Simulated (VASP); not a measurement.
# ZrSnTe (P4/nmm) in VASP: single point with PBEsol

Aim: the single point of ZrSnTe with PBEsol.

Program: VASP 6.6.1. These are calculated values, not measurements. Logs are shortened: lines on timing, memory, paths and dates and some standing lists are left out, and cuts for length are marked.

## Step 1: The cell of the first run

It takes space group P4/nmm (No. 129, tetragonal). The conventional cell has a = 4.104 Å, b = 4.104 Å, c = 8.800 Å, α = 90.00°, β = 90.00°, γ = 90.00°. Zr (site symmetry 4mm) has 5 Te at 3.08 to 3.12 Å and 4 Sn at 3.10 Å and 4 Zr at 4.10 Å within 4.2 Å. Within 4.2 Å of Sn (site symmetry -4m2) lie 8 Sn at 2.90 to 4.10 Å and 4 Zr at 3.10 Å and 4 Te at 3.93 Å. Te (site symmetry 4mm) has 5 Zr at 3.08 to 3.12 Å and 8 Te at 3.58 to 4.10 Å and 4 Sn at 3.93 Å within 4.2 Å.

## Step 2: Single point, PBEsol

Input file POSCAR:

```
ZrSnTe
1.0
    4.1038691174      0.0000000000      0.0000000000
    0.0000000000      4.1038691174      0.0000000000
    0.0000000000      0.0000000000      8.8001200638
Zr Sn Te
2 2 2
Direct
    0.5000000000      0.0000000000      0.2643106242
    0.0000000000      0.5000000000      0.7356893758
    0.0000000000      0.0000000000      0.0000000000
    0.5000000000      0.5000000000      0.0000000000
    0.5000000000      0.0000000000      0.6189642871
    0.0000000000      0.5000000000      0.3810357129
```

Input file INCAR.step1:

```
PREC = Accurate ; ENCUT = 520
EDIFF = 1E-6 ; ISMEAR = 0
SIGMA = 0.1 ; LREAL = F
LASPH = T ; NELM = 60
ALGO = Fast ; ISIF = 2
LWAVE = F ; LCHARG = T
LMAXMIX = 4 ; GGA = PS
NBANDS = 41
```

Input file KPOINTS.step1:

```
Automatic mesh
0
Gamma
  10 10 4
```

Input file INCAR.step2:

```
PREC = Accurate ; ENCUT = 520
EDIFF = 1E-6 ; ISMEAR = -5
SIGMA = 0.1 ; LREAL = F
LASPH = T ; NELM = 60
ALGO = Fast ; ISIF = 2
LWAVE = F ; LCHARG = F
LMAXMIX = 4 ; GGA = PS
LORBIT = 10 ; NBANDS = 41
NEDOS = 2001 ; ICHARG = 11
```

Input file KPOINTS.step2:

```
Automatic mesh
0
Gamma
  15 15 6
```

Potentials or basis: VASP PAW PBE potentials, release 64 (Zr_sv, Sn_d, Te).

Command:

```bash
$ cat potpaw_PBE.64/Zr_sv/POTCAR potpaw_PBE.64/Sn_d/POTCAR potpaw_PBE.64/Te/POTCAR > POTCAR
$ cp INCAR.step1 INCAR
$ cp KPOINTS.step1 KPOINTS
$ mpirun -np 1 vasp_std > vasp.out
$ cp INCAR.step2 INCAR
$ cp KPOINTS.step2 KPOINTS
$ mpirun -np 1 vasp_std > vasp.out
```

OUTCAR:

```text
PREC = Accurate
   ENCUT = 520
   EDIFF = 1E-6
   ISMEAR = -5
   LREAL = F
   LASPH = T
   NELM = 60
   ISIF = 2
   GGA = PS
   LORBIT = 10
   ICHARG = 11

 ion  position               nearest neighbor table
   1  0.500  0.000  0.264-   6 3.08   6 3.08   6 3.08   6 3.08   4 3.10   3 3.10   3 3.10   4 3.10
                             5 3.12
   2  0.000  0.500  0.736-   5 3.08   5 3.08   5 3.08   5 3.08   4 3.10   4 3.10   3 3.10   3 3.10
                             6 3.12
   3  0.000  0.000  0.000-   4 2.90   4 2.90   4 2.90   4 2.90   2 3.10   1 3.10   1 3.10   2 3.10

   4  0.500  0.500  0.000-   3 2.90   3 2.90   3 2.90   3 2.90   2 3.10   2 3.10   1 3.10   1 3.10

   5  0.500  0.000  0.619-   2 3.08   2 3.08   2 3.08   2 3.08   1 3.12   6 3.58   6 3.58   6 3.58
                             6 3.58
   6  0.000  0.500  0.381-   1 3.08   1 3.08   1 3.08   1 3.08   2 3.12   5 3.58   5 3.58   5 3.58
                             5 3.58

  LATTYP: Found a simple tetragonal cell.
 ALAT       =     4.1038691174
 C/A-ratio  =     2.1443471544

  Lattice vectors:

 A1 = (   4.1038691174,   0.0000000000,   0.0000000000)
 A2 = (   0.0000000000,   4.1038691174,   0.0000000000)
 A3 = (   0.0000000000,   0.0000000000,   8.8001200638)

Analysis of symmetry for initial positions (statically):
=====================================================================
 Subroutine PRICEL returns:
 Original cell was already a primitive cell.

 Routine SETGRP: Setting up the symmetry group for a
 simple tetragonal supercell.

 Subroutine GETGRP returns: Found 16 space group operations
 (whereof  8 operations were pure point group operations)
 out of a pool of 16 trial point group operations.

The static configuration has the point symmetry D_2d.
 The point group associated with its full space group is D_4h.

Analysis of symmetry for dynamics (positions and initial velocities):
=====================================================================
 Subroutine PRICEL returns:
 Original cell was already a primitive cell.

 Routine SETGRP: Setting up the symmetry group for a
 simple tetragonal supercell.

 Subroutine GETGRP returns: Found 16 space group operations
 (whereof  8 operations were pure point group operations)
 out of a pool of 16 trial point group operations.

The dynamic configuration has the point symmetry D_2d.
 The point group associated with its full space group is D_4h.

 Subroutine INISYM returns: Found 16 space group operations
 (whereof  8 operations are pure point group operations),
 and found     1 'primitive' translations

----------------------------------------------------------------------------------------

                                     Primitive cell

  volume of cell :     148.2093

  direct lattice vectors                    reciprocal lattice vectors
     4.103869117  0.000000000  0.000000000     0.243672488  0.000000000  0.000000000
     0.000000000  4.103869117  0.000000000     0.000000000  0.243672488  0.000000000
     0.000000000  0.000000000  8.800120064     0.000000000  0.000000000  0.113634813

  length of vectors
     4.103869117  4.103869117  8.800120064     0.243672488  0.243672488  0.113634813

  position of ions in fractional coordinates (direct lattice)
     0.500000000  0.000000000  0.264310624
     0.000000000  0.500000000  0.735689376
     0.000000000  0.000000000  0.000000000
     0.500000000  0.500000000  0.000000000
     0.500000000  0.000000000  0.618964287
     0.000000000  0.500000000  0.381035713

  ion indices of the primitive-cell ions
   primitive index   ion index
                 1           1
                 2           2
                 3           3
                 4           4
                 5           5
                 6           6

----------------------------------------------------------------------------------------

 KPOINTS: Automatic mesh

Automatic generation of k-mesh.
 Grid dimensions read from file:
 generate k-points for:   15   15    6

 Generating k-lattice:

  Cartesian coordinates                     Fractional coordinates (reciprocal lattice)
     0.016244833  0.000000000  0.000000000     0.066666667  0.000000000  0.000000000
     0.000000000  0.016244833  0.000000000     0.000000000  0.066666667  0.000000000
     0.000000000  0.000000000  0.018939136     0.000000000  0.000000000  0.166666667

  Length of vectors
     0.016244833  0.016244833  0.018939136

  Shift w.r.t. Gamma in fractional coordinates (k-lattice)
     0.000000000  0.000000000  0.000000000

 TETIRR: Found   2019 inequivalent tetrahedra from     8100

 Subroutine IBZKPT returns following result:
 ===========================================

 Found    144 irreducible k-points:

 Following reciprocal coordinates:
            Coordinates               Weight
  0.000000  0.000000  0.000000      1.000000
  0.066667  0.000000  0.000000      4.000000
  0.133333  0.000000  0.000000      4.000000
  0.200000  0.000000  0.000000      4.000000
  0.266667  0.000000  0.000000      4.000000
  0.333333  0.000000  0.000000      4.000000
[... 16 lines left out ...]
  0.266667  0.200000  0.000000      8.000000
  0.333333  0.200000  0.000000      8.000000
 [... further k-points ...]
   k-points           NKPTS =    144   k-points in BZ     NKDIM =    144   number of bands    NBANDS=     41
   number of dos      NEDOS =   2001   number of ions     NIONS =      6
   total plane-waves  NPLWV =  71680
   dimension x,y,z NGX =    32 NGY =   32 NGZ =   70
   dimension x,y,z NGXF=    64 NGYF=   64 NGZF=  140
   ions per type =               2   2   2
   NGX,Y,Z   is equivalent  to a cutoff of  12.96, 12.96, 13.22 a.u.
   NGXF,Y,Z  is equivalent  to a cutoff of  25.93, 25.93, 26.45 a.u.
 SYSTEM =  unknown system
   PREC   = accura    normal or accurate (medium, high low for compatibility)
   ISTART =      0    job   : 0-new  1-cont  2-samecut
   ICHARG =     11    charge: 1-file 2-atom 10-const
   ISPIN  =      1    spin polarized calculation?
   LNONCOLLINEAR =      F non collinear calculations
   LSORBIT =      F    spin-orbit coupling
   LASPH  =      T    aspherical Exc in radial PAW
   ENCUT  =  520.0 eV  38.22 Ry    6.18 a.u.   7.63  7.63 16.36*2*pi/ulx,y,z
   NELM   =     60;   NELMIN=  2; NELMDL=  0     # of ELM steps
   EDIFF  = 0.1E-05   stopping-criterion for ELM
   LREAL  =      F    real-space projection
   EDIFFG = 0.1E-04   stopping-criterion for IOM
   NSW    =      0    number of steps for IOM
   IBRION =     -1    ionic relax: 0-MD 1-quasi-New 2-CG
   NFREE  =      0    steps in history (QN), initial steepest desc. (CG)
   ISIF   =      2    stress and relaxation
   ISYM   =      2    0-nonsym 1-usesym 2-fastsym
   POTIM  = 0.5000    time-step for ionic-motion
   TEBEG  =    0.0;   TEEND  =   0.0 temperature during run
   PSTRESS=    0.0 pullay stress
   NELECT =      64.0000    total number of electrons
   NUPDOWN=      -1.0000    fix difference up-down
   EMIN   =  10.00;   EMAX   =-10.00  energy-range for DOS
   EFERMI =   0.00;   METHOD = LEGACY
   ISMEAR =    -5;   SIGMA  =   0.10  broadening in eV -4-tet -1-fermi 0-gaus
   EFERMI_NEDOS =   21; number of points for ismear=-14 and -15
   IALGO  =     68    algorithm
   IMIX   =      4    mixing-type and parameters
     AMIX     =   0.40;   BMIX     =  1.00
     AMIX_MAG =   1.60;   BMIX_MAG =  1.00
  volume/ion in A,a.u.               =      24.70       166.69
  Fermi-wavevector in a.u.,A,eV,Ry     =   1.237399  2.338344 20.832633  1.531155
  Thomas-Fermi vector in A             =   2.371967
   LORBIT       =     10    0 simple, 1 ext, 2 COOP (PROOUT), +10 PAW based schemes
   GGA     = PS    functional components
   LHFCALC =     F    Hartree Fock is set to
   AEXX    =    0.0000 exact exchange contribution
   IVDW    =     0    specifies the selected vdW correction
   LEPSILON=     F    determine dielectric tensor
   LRPA    =     F    only Hartree local field effects (RPA)
 non-spin polarized calculation
 RMM-DIIS sequential band-by-band and
 Fermi weights with tetrahedron method with Bloechl corrections
  energy-cutoff  :      520.00
  volume of cell :      148.21
 maximum number of plane-waves:      4011
 NGX is ok and might be reduce to    32

 number of electron      64.0000009 magnetization

 Free energy of the ion-electron system (eV)
  ---------------------------------------------------
  ext. energy  EPLUGINS =         0.00000000
  ---------------------------------------------------
  free energy    TOTEN  =       -38.22404411 eV

  energy without entropy =      -38.22404411  energy(sigma->0) =      -38.22404411

 E-fermi :   9.2917     XC(G=0): -10.8341

 val. band max:        9.3478611953   @ k =   0.4000   0.0000   0.3333
 cond. band min:       9.2499453496   @ k =   0.2000   0.1333   0.5000
 fundamental gap:     -0.0979158458
 Fermi energy:         9.2916630616

 k-point     1 :       0.0000    0.0000    0.0000
  band No.  band energies     occupation
      1     -40.4469      2.00000
      2     -40.4465      2.00000
      3     -18.5082      2.00000
      4     -18.5082      2.00000
      5     -18.5080      2.00000
      6     -18.5079      2.00000
[... 33 lines left out ...]
     40      12.3721      0.00000
     41      12.3967      0.00000

 k-point     2 :       0.0667    0.0000    0.0000
  band No.  band energies     occupation
      1     -40.4468      2.00000
      2     -40.4465      2.00000
      3     -18.5104      2.00000
      4     -18.5102      2.00000
      5     -18.5079      2.00000
      6     -18.5077      2.00000
[... 957 lines left out ...]
     40      11.9339      0.00000
     41      12.3683      0.00000

 k-point    24 :       0.3333    0.2000    0.0000
  band No.  band energies     occupation
      1     -40.4447      2.00000
      2     -40.4446      2.00000
      3     -18.5437      2.00000
      4     -18.5435      2.00000
      5     -18.5203      2.00000
      6     -18.5201      2.00000
[... 33 lines left out ...]
     40      12.0188      0.00000
     41      12.2431      0.00000

 [... further k-points ...]

------------------------ aborting loop because EDIFF is reached ----------------------------------------

  FORCE on cell =-STRESS in cart. coord.  units (eV):
  Direction    XX          YY          ZZ          XY          YZ          ZX
  --------------------------------------------------------------------------------------
  -------------------------------------------------------------------------------------
  Total       -3.2547098     -3.2547098     -3.2368370      0.0000000      0.0000000      0.0000000
  in kB      -35.1841658    -35.1841658    -34.9909565      0.0000000      0.0000000      0.0000000
  external PRESSURE =     -35.1197627 kB  Pullay stress =       0.0000000 kB

 VOLUME and BASIS-vectors are now :
 -----------------------------------------------------------------------------
  energy-cutoff  :      520.00
  volume of cell :      148.21
      direct lattice vectors                 reciprocal lattice vectors
     4.103869117  0.000000000  0.000000000     0.243672488  0.000000000  0.000000000
     0.000000000  4.103869117  0.000000000     0.000000000  0.243672488  0.000000000
     0.000000000  0.000000000  8.800120064     0.000000000  0.000000000  0.113634813

 POSITION                                       TOTAL-FORCE (eV/Angst)
 -----------------------------------------------------------------------------------
      2.05193      0.00000      2.32597         0.000000      0.000000     -0.049761
      0.00000      2.05193      6.47415         0.000000     -0.000000      0.049761
      0.00000      0.00000      0.00000         0.000000      0.000000     -0.000000
      2.05193      2.05193      0.00000         0.000000     -0.000000     -0.000000
      2.05193      0.00000      5.44696         0.000000     -0.000000     -0.022663
      0.00000      2.05193      3.35316         0.000000     -0.000000      0.022663
 -----------------------------------------------------------------------------------
    total drift:                                0.000000     -0.000000     -0.000000

  FREE ENERGIE OF THE ION-ELECTRON SYSTEM (eV)
  ---------------------------------------------------
  free  energy   TOTEN  =       -38.2240441058 eV

  energy  without entropy=      -38.2240441058  energy(sigma->0) =      -38.22404411

 total charge

# of ion       s       p       d       tot
------------------------------------------
    1        2.133   5.952   1.597   9.682
    2        2.133   5.952   1.597   9.682
    3        1.144   1.291  10.005  12.440
    4        1.144   1.291  10.005  12.440
    5        1.355   2.012   0.043   3.409
    6        1.355   2.012   0.043   3.409
--------------------------------------------------
tot          9.265  18.510  23.288  51.063
```

Wall time 78 min (1 thread of Oxide Virtual Turin-like, shared host); peak memory 0.77 GiB.

Results:

```
Valence electrons inside the program's atomic spheres : Zr 9.68; Sn 12.44; Te 3.41
```

Caveat: the PAW data sets were made with another functional, which shifts forces and pressure a little; spin-orbit coupling is left out, which moves the levels of the heavy elements.
